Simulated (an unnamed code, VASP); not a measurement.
## CoSn: VASP beside the unnamed code

One calculation is typed for both programs; each brings its own data sets. How far apart do they land? The structure shown comes from an earlier run, which isn't shown and may have moved the atoms alone.

Calculated with the unnamed code; plane waves, with VASP 6.6.1 beside it; LDA.

### Step 1. The structure

Symmetry: P6/mmm, No. 191, hexagonal system. The conventional cell has a = 5.174 Å, b = 5.174 Å, c = 4.120 Å, α = 90.00°, β = 90.00°, γ = 120.00°. Nearest to Co lie 6 Sn at 2.54 to 2.59 Å and 4 Co at 2.59 Å. Nearest to Sn lie 6 Co at 2.54 Å. Nearest to Sn lie 6 Co at 2.59 Å. Farther neighbours are not listed.

### Step 2. The unnamed code: elastic constants, LDA

The unnamed code runs on its default PAW (the set named soft_2) files.

Elastic constants are differences of stresses under small strains, so they test the stress and the mesh.

The input, input.yaml:

```yaml
crystal:
  lattice:
    - [5.1736666924, 0.0, 0.0]
    - [-2.5868333462, 4.4805267864, 0.0]
    - [0.0, 0.0, 4.1203437628]
  atoms:
    - { symbol: Co, position: [0.0, 0.5, 0.0] }
    - { symbol: Co, position: [0.5, 0.5, 0.0] }
    - { symbol: Co, position: [0.5, 0.0, 0.0] }
    - { symbol: Sn, position: [0.6666666667, 0.3333333333, 0.5] }
    - { symbol: Sn, position: [0.3333333333, 0.6666666667, 0.5] }
    - { symbol: Sn, position: [0.0, 0.0, 0.0] }
kpoints:
  mp_grid: { grid: [6, 6, 8] }
hamiltonian:
  xc: lda
scf:
  occupations: { method: methfessel_paxton, width: 0.25 }
output:
  forces: true
  stress: true
  eigenvalues: true
elastic:
  mode: relaxed_ion
  stencil: two_point
  amplitude: 0.01
```

On the command line:

```sh
$ dft run input.yaml --threads 4 --pin off --max-ram 16384MiB --backend cpu --events-out ev --progress --plain --runs-dir out
```

Numbers of over 12 decimals in the logs are rounded to 6 here.

Log:

```text
Engine: dft, aarch64-unknown-linux-gnu
Pseudopotentials: kind: paw
Pseudopotential: Co, paw, valence charge 17, recommended cutoff 420 eV (normal), Co.paw
Pseudopotential: Sn, paw, valence charge 14, recommended cutoff 420 eV (normal), Sn.paw
Functional definition: SPW92
  exchange = slater_x
  correlation = pw_c
Crystal: 6 atoms, lattice volume = 95.513 Å³
Basis set: ecut = 420 eV, 1867 PW (Γ)
Bands: 56, of which v1, the nominal top of the filled ones, is band 47 counted from 1 (46 counted from 0)
Symmetry: 24 space group operations
Space group: P6/mmm (ITA 191), of the structure as read, at distance tolerance 4.6e-5 Å
k-points: 35 of 288
Non-local potential: Co, projectors of the file, l = 0: 3, l = 1: 2, l = 2: 3, l = 3: 1
Non-local potential: Sn, projectors of the file, l = 0: 2, l = 1: 2, l = 2: 2, l = 3: 2
PAW form: soft (Blöchl's): semilocal exchange-correlation on the pseudo side does not see the compensation charge
PAW frozen core: Co, regenerated for the run's functional, and the local potential with it (the file was generated under x = pbe(κ = 0.804, μ = 0.219515), c = pbe(β = 0.066725))
PAW frozen core: Sn, regenerated for the run's functional, and the local potential with it (the file was generated under x = pbe(κ = 0.804, μ = 0.219515), c = pbe(β = 0.066725))
PAW one-centre angular grid: Co, 590 points (default); XC on 64 Gauss nodes
PAW one-centre angular grid: Sn, 590 points (default); XC on 64 Gauss nodes
Initial density: superposition of atomic densities (neutral atoms: chi_scale 0, normalization atom), corrected by the library's trained network
Initial wavefunctions: pseudopotential atomic-orbital guess
Functional: x = slater, c = lda
SCF iter   1: F=—  HF=-32828.044524 eV  |F-HF|=—  |Δ(HF+E_count)|=         —  Δρ=1.05e-2  dr2=5.76e-2  ethr=1.77e-3  ⟨swp⟩=6.7  Hψ=7553  notcnv=0
preconditioner: auto → LDOS  [metal: Δε(μ)=0.021 eV  Ē_g=14.433 eV  σ=0.250 eV  W_gap=0.07  n_scr=26 (ndim 8)  ℏωp=31.6 eV  f_vac=0.011  D(μ)=2.87/eV (n_scr^D=20)  β→1.0]
SCF iter   2: F=—  HF=-32828.038455 eV  |F-HF|=—  |Δ(HF+E_count)|=   6.07e-3  S|Δr|=    0.00e0  Δρ=9.06e-3  dr2=3.82e-2  ethr=6.20e-5  ⟨swp⟩=2.0  Hψ=4103  notcnv=0  defer=24
SCF iter   3: F=—  HF=-32828.024298 eV  |F-HF|=—  |Δ(HF+E_count)|=   1.42e-2  S|Δr|=    0.00e0  Δρ=5.98e-3  dr2=2.05e-2  ethr=4.11e-5  ⟨swp⟩=2.0  Hψ=3577  notcnv=0  defer=24
SCF iter   4: F=—  HF=-32828.022033 eV  |F-HF|=—  |Δ(HF+E_count)|=   2.27e-3  S|Δr|=    0.00e0  Δρ=1.75e-3  dr2=1.68e-3  ethr=2.20e-5  ⟨swp⟩=1.9  Hψ=2021  notcnv=0  defer=24
SCF iter   5: F=—  HF=-32828.021832 eV  |F-HF|=—  |Δ(HF+E_count)|=   2.01e-4  S|Δr|=    0.00e0  Δρ=5.17e-4  dr2=1.79e-4  ethr=1.81e-6  ⟨swp⟩=2.6  Hψ=3021  notcnv=0  defer=24
SCF iter   6: F=—  HF=-32828.021809 eV  |F-HF|=—  |Δ(HF+E_count)|=   2.23e-5  S|Δr|=    0.00e0  Δρ=3.59e-5  dr2=7.48e-7  ethr=1.93e-7  ⟨swp⟩=2.0  Hψ=2302  notcnv=0  defer=24
SCF iter   7: F=—  HF=-32828.021827 eV  |F-HF|=—  |Δ(HF+E_count)|=   1.74e-5  S|Δr|=    0.00e0  Δρ=3.04e-5  dr2=5.70e-7  ethr=8.05e-10  ⟨swp⟩=2.2  Hψ=3067  notcnv=0  defer=24
SCF iter   8: F=—  HF=-32828.021827 eV  |F-HF|=—  |Δ(HF+E_count)|=   4.45e-8  S|Δr|=    0.00e0  Δρ=2.60e-6  dr2=3.99e-9  ethr=6.13e-10  ⟨swp⟩=2.0  Hψ=2118  notcnv=0  defer=24
SCF iter   9: F=—  HF=-32828.021827 eV  |F-HF|=—  |Δ(HF+E_count)|=  8.22e-10  S|Δr|=    0.00e0  Δρ=8.72e-7  dr2=2.30e-10  ethr=4.29e-12  ⟨swp⟩=2.1  Hψ=3462  notcnv=0  defer=24
SCF iter  10: F=—  HF=-32828.021827 eV  |F-HF|=—  |Δ(HF+E_count)|=  3.64e-11  S|Δr|=    0.00e0  Δρ=2.35e-7  dr2=3.05e-11  ethr=2.48e-13 (applied; sched 1.00e-12)  ⟨swp⟩=2.0  Hψ=3096  notcnv=0  defer=69
[...]
SCF 1 converged in 13 iterations: F = -32828.021827 eV  dr2 = 2.29e-15
  greatest PAW one-centre occupation: 1.002 electrons in one spin orbital (limit 2), on the Co atom at site 2 (counted from 0), in its partial waves of l = 1
Crystal: 6 atoms, lattice volume = 94.558 Å³
Basis set: ecut = 420 eV, 1843 PW (Γ)
Symmetry: 8 space group operations
k-points: 65 of 288
Initial density: handed on by an earlier stage of this run
Initial wavefunctions: pseudopotential atomic-orbital guess (no wavefunctions were taken with the density)
[...]
SCF 19 converged in 8 iterations: F = -32828.019335 eV  dr2 = 4.57e-14
relax step   2: F+E_penalty+E_count = -32828.01933487 eV  Δ(F+E_penalty+E_count) = -4.383e-8 eV  max|allowed force component| = 5.518e-4 eV/Å  Δτ_max = 0.0001 Å  (8 SCF iters, accepted)
[...]
SCF iter   2: F=—  HF=-32828.019335 eV  |F-HF|=—  |Δ(HF+E_count)|=   1.40e-9  S|Δr|=    0.00e0  Δρ=1.82e-6  dr2=1.84e-9  ethr=2.85e-11  ⟨swp⟩=1.0  Hψ=5785  notcnv=0
SCF iter   3: F=—  HF=-32828.019335 eV  |F-HF|=—  |Δ(HF+E_count)|=  1.67e-10  S|Δr|=    0.00e0  Δρ=1.08e-6  dr2=9.71e-10  ethr=1.98e-12  ⟨swp⟩=2.0  Hψ=7737  notcnv=0
SCF iter   4: F=—  HF=-32828.019335 eV  |F-HF|=—  |Δ(HF+E_count)|=  5.09e-11  S|Δr|=    0.00e0  Δρ=1.28e-7  dr2=1.82e-11  ethr=1.04e-12  ⟨swp⟩=1.0  Hψ=4820  notcnv=0
SCF iter   5: F=—  HF=-32828.019335 eV  |F-HF|=—  |Δ(HF+E_count)|=  7.28e-12  S|Δr|=    0.00e0  Δρ=1.85e-7  dr2=2.58e-11  ethr=1.96e-14 (applied; sched 1.00e-12)  ⟨swp⟩=2.0  Hψ=7809  notcnv=0  defer=4
SCF iter   6: F=—  HF=-32828.019335 eV  |F-HF|=—  |Δ(HF+E_count)|=    0.00e0  S|Δr|=    0.00e0  Δρ=8.02e-8  dr2=5.01e-12  ethr=2.78e-14 (applied; sched 1.00e-12)  ⟨swp⟩=1.0  Hψ=4817  notcnv=0  defer=3
SCF iter   7: F=—  HF=-32828.019335 eV  |F-HF|=—  |Δ(HF+E_count)|=  7.28e-12  S|Δr|=    0.00e0  Δρ=1.88e-8  dr2=2.68e-13  ethr=5.39e-15 (applied; sched 1.00e-12)  ⟨swp⟩=1.0  Hψ=4817  notcnv=0  defer=25
SCF iter   8: F=-32828.019335 eV  HF=-32828.019335 eV  |F-HF|=7.28e-12  |Δ(HF+E_count)|=  1.46e-11  S|Δr|=    0.00e0  Δρ=1.95e-9  dr2=2.35e-15  ethr=1.00e-12  ⟨swp⟩=4.0  Hψ=14995  notcnv=0
SCF 20 converged in 8 iterations: F = -32828.019335 eV  dr2 = 2.35e-15
relax step   3: F+E_penalty+E_count = -32828.01933489 eV  Δ(F+E_penalty+E_count) = -2.208e-8 eV  max|allowed force component| = 4.722e-6 eV/Å  Δτ_max = 0.0000 Å  (8 SCF iters, accepted)
iter 1 solved again at ethr=1.00e-12 eV; its pass at ethr=3.10e-3 eV (dr2=1.56e-13 eV) is discarded
SCF iter   1: F=—  HF=-32828.019335 eV  |F-HF|=—  |Δ(HF+E_count)|=         —  Δρ=1.96e-9  dr2=2.36e-15  ethr=1.00e-12  ⟨swp⟩=2.0  Hψ=20250  notcnv=0
SCF iter   2: F=-32828.019335 eV  HF=-32828.019335 eV  |F-HF|=7.28e-12  |Δ(HF+E_count)|=  7.28e-12  S|Δr|=    0.00e0  Δρ=4.75e-9  dr2=1.60e-14  ethr=1.00e-12  ⟨swp⟩=4.6  Hψ=16919  notcnv=0
SCF 21 converged in 2 iterations: F = -32828.019335 eV  dr2 = 1.60e-14
SCF converged after 13 iterations
Stability not checked: this state was not tested for a lower state beside it, because cold or Methfessel-Paxton smearing, or corrected tetrahedra, fill the levels in a way that the test cannot read (fill_not_monotonic; see scf.lower_state_search)
Free energy (F): -32828.021827 eV
Harris-Foulkes:  -32828.021827 eV  (|F-HF|=7.28e-12)
Internal energy: -32828.062072 eV  (E = F + TS)
E sigma→0 (E₀):  -32828.031888 eV
Entropy (-TS):   0.040246 eV (6.708 meV/atom)
Fermi energy:    15.597304 eV
--- Per-component energies (eV) ---
  E_band       = -895.522982
  E_kinetic    = 1946.267907
  E_local      = -13061.535804  (includes V_loc(G=0)·N_el)
  E_nonlocal   = 1311.308711
  E_hartree    = 6195.050444
  E_xc         = -1613.978698
  E_vxc        = -915.688601  (∫ρ·V_xc dr)
  E_paw        = -16361.380389  (= ΣΔE_a)
  E_vpaw       = -2565.976156  (= ΣTr[D̂ρ^β])
  E_aug_tail   = 0.000077  (compensation charges beyond the density's cutoff)
  E_ewald      = -11246.323767
  E_core_change = 2.529447  (= ΣΔE_core)
  E_smearing   = 0.040246  (= −TS)
  E_closure    = 0.000000  (closes the sum)
  Σ components = -32828.021827   (vs F -32828.021827, Δ=0.00e0)
--- Forces (eV/Å), atoms counted from 1 ---
  atom   1  Co     0.00000000    -0.00000000     0.00000000
  atom   2  Co     0.00000000    -0.00000000     0.00000000
  atom   3  Co     0.00000000     0.00000000     0.00000000
  atom   4  Sn    -0.00000000    -0.00000000     0.00000000
  atom   5  Sn    -0.00000000     0.00000000     0.00000000
  atom   6  Sn     0.00000000     0.00000000     0.00000000
  max |Σ_I F_I| component: 9.25e-18 eV/Å
--- Stress (GPa, compression-positive) ---
       -0.000349      -0.000000       0.000000
        0.000000      -0.000349       0.000000
        0.000000       0.000000      -0.000167
  P = ⅓ Tr σ = -0.0003 GPa (-0.003 kbar)
--- Band table (eV; the first three rows and the last of 35) ---
  k-point 0: bands = [... 43 lower, 15.1535, 15.1816, 15.1816, 16.1504, 16.3360, 17.1037, 17.1037, 18.7401, ... 5 higher]
  k-point 1: bands = [... 43 lower, 15.1551, 15.1661, 15.1661, 16.1505, 16.3124, 16.8777, 16.8777, 18.8282, ... 5 higher]
  k-point 2: bands = [... 43 lower, 15.1305, 15.1560, 15.1560, 16.0768, 16.1507, 16.2051, 16.2051, 18.0150, ... 5 higher]
  k-point 34: bands = [... 43 lower, 14.7685, 14.9652, 14.9652, 15.1126, 15.4939, 16.9130, 19.2685, 19.2685, ... 5 higher]
--- Elastic constants: 3 strain directions × 2 members + reference (group order 24) ---
  dense FFT box of the reference and of every strained cell: 36×36×30
  strains applied: 11, 33, 23; error gains: componentwise 1.00 (the most a stress slope's error grows in a printed constant), spectral 1.41 (1 for all six strains in a standard setting)
  C = ∂σ_k/∂η_j (tension-positive GPa; Voigt order 11 22 33 23 13 12):
       271.379    117.793     84.208      0.000      0.000      0.000
       117.793    271.379     84.208      0.000      0.000     -0.000
        84.197     84.197    308.703      0.000      0.000     -0.000
         0.000      0.000      0.000     84.067     -0.000      0.000
         0.000      0.000      0.000     -0.000     84.067      0.000
         0.000     -0.000      0.000      0.000      0.000     76.793
  reference stress σ⁰ (GPa):      0.000      0.000      0.000     -0.000     -0.000     -0.000
  C* (energy form; C + prestress term) asymmetry max|C*_kj − C*_jk| = 1.102e-2 GPa — a small one proves nothing (zero by symmetry where the batch's group is 432, −43m or m−3m); a large one is finite-difference/SCF noise where every solve meets its electron count
  moduli (Voigt/Reuss/Hill, GPa): K = 158.21/158.20/158.20   G = 86.67/85.04/85.86   E = 218.11   ν = 0.270
  mechanically stable: yes (min eigenvalue of sym C = 76.79 GPa)
  the stresses are not corrected for the forces that the relaxations left standing (`elastic.f_tol`)
  strain η (Voigt 11):  stress-route row diagonal C_11 = 271.38 GPa, energy-path curvature d²(F+E_count+ΔE)/dδ²/Ω₀ = 271.30 GPa
         δ    σ_11 (GPa)             F (eV)   n_scf  n_hpsi   n_pw
    -1.000e-2      -2.8210      -32828.0135579       2   28856   1870   relax 5 steps, max|allowed force component| 3.59e-8 eV/Å
     1.000e-2       2.6066      -32828.0139379       3   41100   1904   relax 3 steps, max|allowed force component| 2.47e-5 eV/Å
  strain η (Voigt 33):  stress-route row diagonal C_33 = 308.70 GPa, energy-path curvature d²(F+E_count+ΔE)/dδ²/Ω₀ = 308.58 GPa
         δ    σ_33 (GPa)             F (eV)   n_scf  n_hpsi   n_pw
    -1.000e-2      -3.2019      -32828.0124673      11   36491   1874   relax 0 steps, max|allowed force component| 3.70e-17 eV/Å
     1.000e-2       2.9721      -32828.0128295       9   35273   1904   relax 0 steps, max|allowed force component| 5.47e-17 eV/Å
  strain η (Voigt 23):  stress-route row diagonal C_44 = 84.07 GPa, energy-path curvature d²(F+E_count+ΔE)/dδ²/Ω₀ = 84.08 GPa
         δ    σ_23 (GPa)             F (eV)   n_scf  n_hpsi   n_pw
    -1.000e-2      -0.8407      -32828.0193349       2   39334   1885   relax 3 steps, max|allowed force component| 4.72e-6 eV/Å
     1.000e-2       0.8407      -32828.0193349       2   39291   1885   relax 3 steps, max|allowed force component| 4.72e-6 eV/Å
```

Wall time 92 s (4 threads of Arm Neoverse V2, shared host); peak memory 0.75 GiB.

Reading the cycles: dr2 is the Hartree energy of the density residual (eV), the measure of convergence; HF is the Harris–Foulkes estimate of the energy, which meets the free energy F at convergence.

(Part 1 of 2 ends here.)

[Lines on the potential files, build, host, timing and source positions are cut from VASP's logs without a mark.]

[Logs are printed without paths, hosts, clocks, repeated set-up lines and the standing remarks that a program may print on its own settings, such as how far it seeks lower states.]

[Hosts, paths, dates, database ids (printed as entryN), source tags and the programs' standing remarks are cut or masked in the printed files.]

[VASP runs that did not converge can be left out without a line of their own.]
